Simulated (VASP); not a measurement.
# ThGe (Fm-3m) in VASP: further runs

Runs on ThGe. Level: PBEsol. Tasks: single point, relaxation of cell and atoms.

Everything below comes from runs of VASP 6.6.1. Logs are shortened: lines on timing, memory, paths and dates and some standing lists are left out, and cuts for length are marked.

### Step 1. The cell of the first run

The structure is cubic, space group Fm-3m (No. 225). Conventional cell: a = 6.203 Å, b = 6.203 Å, c = 6.203 Å, α = 90.00°, β = 90.00°, γ = 90.00°. Within 4.1 Å of Th (site symmetry m-3m) lie 6 Ge at 3.10 Å. Ge (site symmetry m-3m) has 6 Th at 3.10 Å within 4.1 Å.

### Step 2. Single point, PBEsol

Input file INCAR:

```
ALGO = Normal ; EDIFF = 1E-6
ENCUT = 520 ; GGA = PS
ISIF = 2 ; ISMEAR = 0
LASPH = True ; LCHARG = False
LREAL = False ; LWAVE = False
NBANDS = 20 ; NELM = 100
PREC = Accurate ; SIGMA = 0.1
```

Input file KPOINTS:

```
k-points
0
Gamma
  6 6 6
```

Input file POSCAR:

```
ThGe
1.0
    0.0000000000      3.1015535051      3.1015535051
    3.1015535051      0.0000000000      3.1015535051
    3.1015535051      3.1015535051      0.0000000000
Th Ge
1 1
Direct
    0.5000000000      0.5000000000      0.5000000000
    0.0000000000      0.0000000000      0.0000000000
```

Potentials or basis: VASP PAW PBE potentials, release 64 (Th, Ge_d).

On the command line:

```
$ cat potpaw_PBE.64/Th/POTCAR potpaw_PBE.64/Ge_d/POTCAR > POTCAR
$ mpirun -np 1 vasp_std > vasp.out
```

OUTCAR:

```text
EDIFF = 1E-6
   ENCUT = 520
   GGA = PS
   ISIF = 2
   ISMEAR = 0
   LASPH = True
   LREAL = False
   NELM = 100
   PREC = Accurate

 ion  position               nearest neighbor table
   1  0.500  0.500  0.500-   2 3.10   2 3.10   2 3.10   2 3.10   2 3.10   2 3.10
   2  0.000  0.000  0.000-   1 3.10   1 3.10   1 3.10   1 3.10   1 3.10   1 3.10

  LATTYP: Found a face centered cubic cell.
 ALAT       =     6.2031070102

  Lattice vectors:

 A1 = (   0.0000000000,   3.1015535051,   3.1015535051)
 A2 = (   3.1015535051,   0.0000000000,   3.1015535051)
 A3 = (   3.1015535051,   3.1015535051,   0.0000000000)

Analysis of symmetry for initial positions (statically):
=====================================================================
 Subroutine PRICEL returns:
 Original cell was already a primitive cell.

 Routine SETGRP: Setting up the symmetry group for a
 face centered cubic supercell.

 Subroutine GETGRP returns: Found 48 space group operations
 (whereof 48 operations were pure point group operations)
 out of a pool of 48 trial point group operations.

The static configuration has the point symmetry O_h .

Analysis of symmetry for dynamics (positions and initial velocities):
=====================================================================
 Subroutine PRICEL returns:
 Original cell was already a primitive cell.

 Routine SETGRP: Setting up the symmetry group for a
 face centered cubic supercell.

 Subroutine GETGRP returns: Found 48 space group operations
 (whereof 48 operations were pure point group operations)
 out of a pool of 48 trial point group operations.

The dynamic configuration has the point symmetry O_h .

 Subroutine INISYM returns: Found 48 space group operations
 (whereof 48 operations are pure point group operations),
 and found     1 'primitive' translations

----------------------------------------------------------------------------------------

                                     Primitive cell

  volume of cell :      59.6716

  direct lattice vectors                    reciprocal lattice vectors
     0.000000000  3.101553505  3.101553505    -0.161209536  0.161209536  0.161209536
     3.101553505  0.000000000  3.101553505     0.161209536 -0.161209536  0.161209536
     3.101553505  3.101553505  0.000000000     0.161209536  0.161209536 -0.161209536

  length of vectors
     4.386259031  4.386259031  4.386259031     0.279223106  0.279223106  0.279223106

  position of ions in fractional coordinates (direct lattice)
     0.500000000  0.500000000  0.500000000
     0.000000000  0.000000000  0.000000000

  ion indices of the primitive-cell ions
   primitive index   ion index
                 1           1
                 2           2

----------------------------------------------------------------------------------------

 KPOINTS: k-points

Automatic generation of k-mesh.
 Grid dimensions read from file:
 generate k-points for:    6    6    6

 Generating k-lattice:

  Cartesian coordinates                     Fractional coordinates (reciprocal lattice)
    -0.026868256  0.026868256  0.026868256     0.166666667  0.000000000  0.000000000
     0.026868256 -0.026868256  0.026868256     0.000000000  0.166666667  0.000000000
     0.026868256  0.026868256 -0.026868256     0.000000000  0.000000000  0.166666667

  Length of vectors
     0.046537184  0.046537184  0.046537184

  Shift w.r.t. Gamma in fractional coordinates (k-lattice)
     0.000000000  0.000000000  0.000000000

 Subroutine IBZKPT returns following result:
 ===========================================

 Found     16 irreducible k-points:

 Following reciprocal coordinates:
            Coordinates               Weight
  0.000000  0.000000  0.000000      1.000000
  0.166667  0.000000  0.000000      8.000000
  0.333333  0.000000  0.000000      8.000000
  0.500000  0.000000  0.000000      4.000000
  0.166667  0.166667  0.000000      6.000000
  0.333333  0.166667  0.000000     24.000000
[... 8 lines left out ...]
 -0.333333  0.333333  0.166667     24.000000
 -0.333333  0.500000  0.166667     12.000000
   k-points           NKPTS =     16   k-points in BZ     NKDIM =     16   number of bands    NBANDS=     20
   number of dos      NEDOS =    301   number of ions     NIONS =      2
   total plane-waves  NPLWV =  46656
   dimension x,y,z NGX =    36 NGY =   36 NGZ =   36
   dimension x,y,z NGXF=    72 NGYF=   72 NGZF=   72
   ions per type =               1   1
   NGX,Y,Z   is equivalent  to a cutoff of  13.64, 13.64, 13.64 a.u.
   NGXF,Y,Z  is equivalent  to a cutoff of  27.29, 27.29, 27.29 a.u.
 SYSTEM =  unknown system
   PREC   = accura    normal or accurate (medium, high low for compatibility)
   ISTART =      0    job   : 0-new  1-cont  2-samecut
   ICHARG =      2    charge: 1-file 2-atom 10-const
   ISPIN  =      1    spin polarized calculation?
   LNONCOLLINEAR =      F non collinear calculations
   LSORBIT =      F    spin-orbit coupling
   LASPH  =      T    aspherical Exc in radial PAW
   ENCUT  =  520.0 eV  38.22 Ry    6.18 a.u.   8.16  8.16  8.16*2*pi/ulx,y,z
   NELM   =    100;   NELMIN=  2; NELMDL= -5     # of ELM steps
   EDIFF  = 0.1E-05   stopping-criterion for ELM
   LREAL  =      F    real-space projection
   EDIFFG = 0.1E-04   stopping-criterion for IOM
   NSW    =      0    number of steps for IOM
   IBRION =     -1    ionic relax: 0-MD 1-quasi-New 2-CG
   NFREE  =      0    steps in history (QN), initial steepest desc. (CG)
   ISIF   =      2    stress and relaxation
   ISYM   =      2    0-nonsym 1-usesym 2-fastsym
   POTIM  = 0.5000    time-step for ionic-motion
   TEBEG  =    0.0;   TEEND  =   0.0 temperature during run
   PSTRESS=    0.0 pullay stress
   NELECT =      26.0000    total number of electrons
   NUPDOWN=      -1.0000    fix difference up-down
   EMIN   =  10.00;   EMAX   =-10.00  energy-range for DOS
   EFERMI =   0.00;   METHOD = LEGACY
   ISMEAR =     0;   SIGMA  =   0.10  broadening in eV -4-tet -1-fermi 0-gaus
   EFERMI_NEDOS =   21; number of points for ismear=-14 and -15
   IALGO  =     38    algorithm
   IMIX   =      4    mixing-type and parameters
     AMIX     =   0.40;   BMIX     =  1.00
     AMIX_MAG =   1.60;   BMIX_MAG =  1.00
  volume/ion in A,a.u.               =      29.84       201.34
  Fermi-wavevector in a.u.,A,eV,Ry     =   1.241109  2.345356 20.957763  1.540352
  Thomas-Fermi vector in A             =   2.375521
   LORBIT       =      0    0 simple, 1 ext, 2 COOP (PROOUT), +10 PAW based schemes
   GGA     = PS    functional components
   LHFCALC =     F    Hartree Fock is set to
   AEXX    =    0.0000 exact exchange contribution
   IVDW    =     0    specifies the selected vdW correction
   LEPSILON=     F    determine dielectric tensor
   LRPA    =     F    only Hartree local field effects (RPA)
 non-spin polarized calculation
 Gauss-broadening in eV      SIGMA  =   0.10
  energy-cutoff  :      520.00
  volume of cell :       59.67
 maximum number of plane-waves:      1639
 NGX is ok and might be reduce to    36
   NGX = 17   NGY = 17   NGZ = 17

 number of electron      25.9999997 magnetization

 Free energy of the ion-electron system (eV)
  ---------------------------------------------------
  ext. energy  EPLUGINS =         0.00000000
  ---------------------------------------------------
  free energy    TOTEN  =       -14.44630892 eV

  energy without entropy =      -14.44310524  energy(sigma->0) =      -14.44470708

 E-fermi :   5.3029     XC(G=0): -10.3252

 val. band max:        5.2084171178   @ k =   0.3333   0.3333   0.0000
 cond. band min:       5.3672387269   @ k =   0.5000   0.5000   0.0000
 fundamental gap:      0.1588216091
 Fermi energy:         5.3029391369

 k-point     1 :       0.0000    0.0000    0.0000
  band No.  band energies     occupation
      1     -34.4615      2.00000
      2     -17.9179      2.00000
      3     -17.9179      2.00000
      4     -17.8925      2.00000
      5     -17.8925      2.00000
      6     -17.8925      2.00000
[... 12 lines left out ...]
     19       7.2368      0.00000
     20       7.8686      0.00000

 k-point     2 :       0.1667    0.0000    0.0000
  band No.  band energies     occupation
      1     -34.4575      2.00000
      2     -17.9199      2.00000
      3     -17.9199      2.00000
      4     -17.8926      2.00000
      5     -17.8921      2.00000
      6     -17.8921      2.00000
[... 12 lines left out ...]
     19       7.4661      0.00000
     20       7.9803      0.00000

 k-point     3 :       0.3333    0.0000    0.0000
  band No.  band energies     occupation
      1     -34.4496      2.00000
      2     -17.9239      2.00000
      3     -17.9239      2.00000
      4     -17.8928      2.00000
      5     -17.8912      2.00000
      6     -17.8912      2.00000
[... 12 lines left out ...]
     19       7.6992      0.00000
     20       7.8888      0.00000

 k-point     4 :       0.5000    0.0000    0.0000
  band No.  band energies     occupation
      1     -34.4456      2.00000
      2     -17.9260      2.00000
      3     -17.9260      2.00000
      4     -17.8929      2.00000
      5     -17.8908      2.00000
      6     -17.8908      2.00000
[... 12 lines left out ...]
     19       7.7870      0.00000
     20       7.8956      0.00000

 k-point     5 :       0.1667    0.1667    0.0000
  band No.  band energies     occupation
      1     -34.4562      2.00000
      2     -17.9219      2.00000
      3     -17.9175      2.00000
      4     -17.8928      2.00000
      5     -17.8918      2.00000
      6     -17.8918      2.00000
[... 12 lines left out ...]
     19       7.4638      0.00000
     20       8.0095      0.00000

 k-point     6 :       0.3333    0.1667    0.0000
  band No.  band energies     occupation
      1     -34.4497      2.00000
      2     -17.9235      2.00000
      3     -17.9194      2.00000
      4     -17.8929      2.00000
      5     -17.8912      2.00000
      6     -17.8910      2.00000
[... 12 lines left out ...]
     19       7.6342      0.00000
     20       7.9327      0.00000

 k-point     7 :       0.5000    0.1667    0.0000
  band No.  band energies     occupation
      1     -34.4444      2.00000
      2     -17.9236      2.00000
      3     -17.9231      2.00000
      4     -17.8925      2.00000
      5     -17.8909      2.00000
      6     -17.8904      2.00000
[... 12 lines left out ...]
     19       7.7575      0.00000
     20       7.8702      0.00000

 k-point     8 :      -0.3333    0.1667    0.0000
  band No.  band energies     occupation
      1     -34.4457      2.00000
      2     -17.9258      2.00000
      3     -17.9211      2.00000
      4     -17.8923      2.00000
      5     -17.8911      2.00000
      6     -17.8908      2.00000
[... 12 lines left out ...]
     19       7.7381      0.00000
     20       7.8467      0.00000

 k-point     9 :      -0.1667    0.1667    0.0000
  band No.  band energies     occupation
      1     -34.4522      2.00000
      2     -17.9240      2.00000
      3     -17.9195      2.00000
      4     -17.8925      2.00000
      5     -17.8916      2.00000
      6     -17.8916      2.00000
[... 12 lines left out ...]
     19       7.6204      0.00000
     20       7.8712      0.00000

 k-point    10 :       0.3333    0.3333    0.0000
  band No.  band energies     occupation
      1     -34.4459      2.00000
      2     -17.9201      2.00000
      3     -17.9167      2.00000
      4     -17.8934      2.00000
      5     -17.8902      2.00000
      6     -17.8902      2.00000
[... 12 lines left out ...]
     19       7.6654      0.00000
     20       8.3227      0.00000

 k-point    11 :       0.5000    0.3333    0.0000
  band No.  band energies     occupation
      1     -34.4421      2.00000
      2     -17.9188      2.00000
      3     -17.9171      2.00000
      4     -17.8932      2.00000
      5     -17.8899      2.00000
      6     -17.8896      2.00000
[... 12 lines left out ...]
     19       7.7338      0.00000
     20       8.0008      0.00000

 k-point    12 :      -0.3333    0.3333    0.0000
  band No.  band energies     occupation
      1     -34.4419      2.00000
      2     -17.9233      2.00000
      3     -17.9176      2.00000
      4     -17.8922      2.00000
      5     -17.8908      2.00000
      6     -17.8899      2.00000
[... 12 lines left out ...]
     19       7.7475      0.00000
     20       7.8499      0.00000

 k-point    13 :       0.5000    0.5000    0.0000
  band No.  band energies     occupation
      1     -34.4409      2.00000
      2     -17.9164      2.00000
      3     -17.9141      2.00000
      4     -17.8937      2.00000
      5     -17.8891      2.00000
      6     -17.8891      2.00000
[... 12 lines left out ...]
     19       7.7420      0.00000
     20       8.4974      0.00000

 k-point    14 :       0.5000    0.3333    0.1667
  band No.  band energies     occupation
      1     -34.4445      2.00000
      2     -17.9231      2.00000
      3     -17.9185      2.00000
      4     -17.8926      2.00000
      5     -17.8909      2.00000
      6     -17.8901      2.00000
[... 12 lines left out ...]
     19       7.7182      0.00000
     20       7.8818      0.00000

 k-point    15 :      -0.3333    0.3333    0.1667
  band No.  band energies     occupation
      1     -34.4419      2.00000
      2     -17.9233      2.00000
      3     -17.9176      2.00000
      4     -17.8919      2.00000
      5     -17.8914      2.00000
      6     -17.8897      2.00000
[... 12 lines left out ...]
     19       7.7472      0.00000
     20       7.8330      0.00000

 k-point    16 :      -0.3333    0.5000    0.1667
  band No.  band energies     occupation
      1     -34.4408      2.00000
      2     -17.9208      2.00000
      3     -17.9146      2.00000
      4     -17.8927      2.00000
      5     -17.8905      2.00000
      6     -17.8891      2.00000
[... 12 lines left out ...]
     19       7.7395      0.00000
     20       7.8992      0.00000

------------------------ aborting loop because EDIFF is reached ----------------------------------------

  FORCE on cell =-STRESS in cart. coord.  units (eV):
  Direction    XX          YY          ZZ          XY          YZ          ZX
  --------------------------------------------------------------------------------------
  -------------------------------------------------------------------------------------
  Total       -2.6601367     -2.6601367     -2.6601367      0.0000000      0.0000000      0.0000000
  in kB      -71.4244168    -71.4244168    -71.4244168      0.0000000      0.0000000      0.0000000
  external PRESSURE =     -71.4244168 kB  Pullay stress =       0.0000000 kB

 VOLUME and BASIS-vectors are now :
 -----------------------------------------------------------------------------
  energy-cutoff  :      520.00
  volume of cell :       59.67
      direct lattice vectors                 reciprocal lattice vectors
     0.000000000  3.101553505  3.101553505    -0.161209536  0.161209536  0.161209536
     3.101553505  0.000000000  3.101553505     0.161209536 -0.161209536  0.161209536
     3.101553505  3.101553505  0.000000000     0.161209536  0.161209536 -0.161209536

 POSITION                                       TOTAL-FORCE (eV/Angst)
 -----------------------------------------------------------------------------------
      3.10155      3.10155      3.10155         0.000000      0.000000     -0.000000
      0.00000      0.00000      0.00000         0.000000     -0.000000      0.000000
 -----------------------------------------------------------------------------------
    total drift:                                0.000000      0.000000      0.000000

  FREE ENERGIE OF THE ION-ELECTRON SYSTEM (eV)
  ---------------------------------------------------
  free  energy   TOTEN  =       -14.4463089207 eV

  energy  without entropy=      -14.4431052438  energy(sigma->0) =      -14.44470708
```

Run time: 35 s. Hardware: 1 thread of Intel Xeon Platinum 8488C (Sapphire Rapids), shared host; peak memory 0.22 GiB.

Results:

```yaml
Free_energy: -14.4463 eV
Pressure: -7.1 GPa
Band_gap_on_the_k_mesh: zero (bands 13 and 14 overlap by 0.26 eV)
```

Levels at points of the mesh, in eV from the Fermi level:
```
           k point  band 10  band 11  band 12  band 13  band 14  band 15  band 16  band 17
(0.00, 0.00, 0.00)    -8.63     0.17     0.17     0.17     0.88     0.88     0.88     1.55
(0.50, 0.00, 0.00)    -6.61    -3.61    -1.58    -1.58     1.44     1.84     1.84     2.34
(0.50, 0.50, 0.00)    -7.80    -0.94    -0.77     0.06     0.06     2.01     2.13     2.22
```

Caveat: the cell stands under tension; the PAW data sets were made with another functional, which shifts forces and pressure a little; spin-orbit coupling is left out, which moves the levels of the heavy elements.

### Step 3. Single point, PBEsol

This run uses another cell than the first one, of 27.18 Å³/atom.

Input file INCAR:

```
PREC     = Accurate       # precision mode
ENCUT    = 520            # plane-wave cutoff, eV
EDIFF    = 1E-6           # SCF threshold, eV
ISMEAR   = 0              # smearing method
SIGMA    = 0.15           # smearing width, eV
LREAL    = F              # projectors in reciprocal space
LASPH    = T              # aspherical terms in the spheres
NELM     = 100            # most SCF steps
ALGO     = Normal         # electronic algorithm
ISIF     = 2              # what is computed and relaxed
LWAVE    = F              # write WAVECAR
LCHARG   = F              # write CHGCAR
GGA      = PS             # functional
NBANDS   = 20             # bands
```

Input file KPOINTS:

```
regular mesh
0
Gamma
  14 14 14
```

Input file POSCAR:

```
ThGe
1.0
    0.0000000000      3.0065623140      3.0065623140
    3.0065623140      0.0000000000      3.0065623140
    3.0065623140      3.0065623140      0.0000000000
Th Ge
1 1
Direct
    0.5000000000      0.5000000000      0.5000000000
    0.0000000000      0.0000000000      0.0000000000
```

Potentials or basis: VASP PAW PBE potentials, release 64 (Th, Ge_d).

On the command line:

```
$ cat potpaw_PBE.64/Th/POTCAR potpaw_PBE.64/Ge_d/POTCAR > POTCAR
$ mpirun -np 1 vasp_std > vasp.out
```

Run time: 96 s. Hardware: 1 thread of AMD EPYC 7R43 (Zen 3), shared host; peak memory 0.25 GiB.

The run converged. Its results:

| Quantity | Value |
| --- | --- |
| Free energy | -14.5902 eV |
| Pressure | 0.0 GPa |
| Band gap on the k mesh | zero (bands 13 and 14 overlap by 0.34 eV) |

Levels at points of the mesh, in eV from the Fermi level:
```tsv
k point	band 10	band 11	band 12	band 13	band 14	band 15	band 16	band 17
(0.00, 0.00, 0.00)	-8.93	0.17	0.17	0.17	0.89	0.89	0.89	1.68
(0.50, 0.00, 0.00)	-6.48	-3.87	-1.76	-1.76	1.58	2.07	2.07	2.69
(0.50, 0.50, 0.00)	-8.07	-1.15	-0.55	0.15	0.15	2.28	2.43	2.54
```

Caveat: the PAW data sets were made with another functional, which shifts forces and pressure a little; spin-orbit coupling is left out, which moves the levels of the heavy elements.

[end of part 1 of 2]
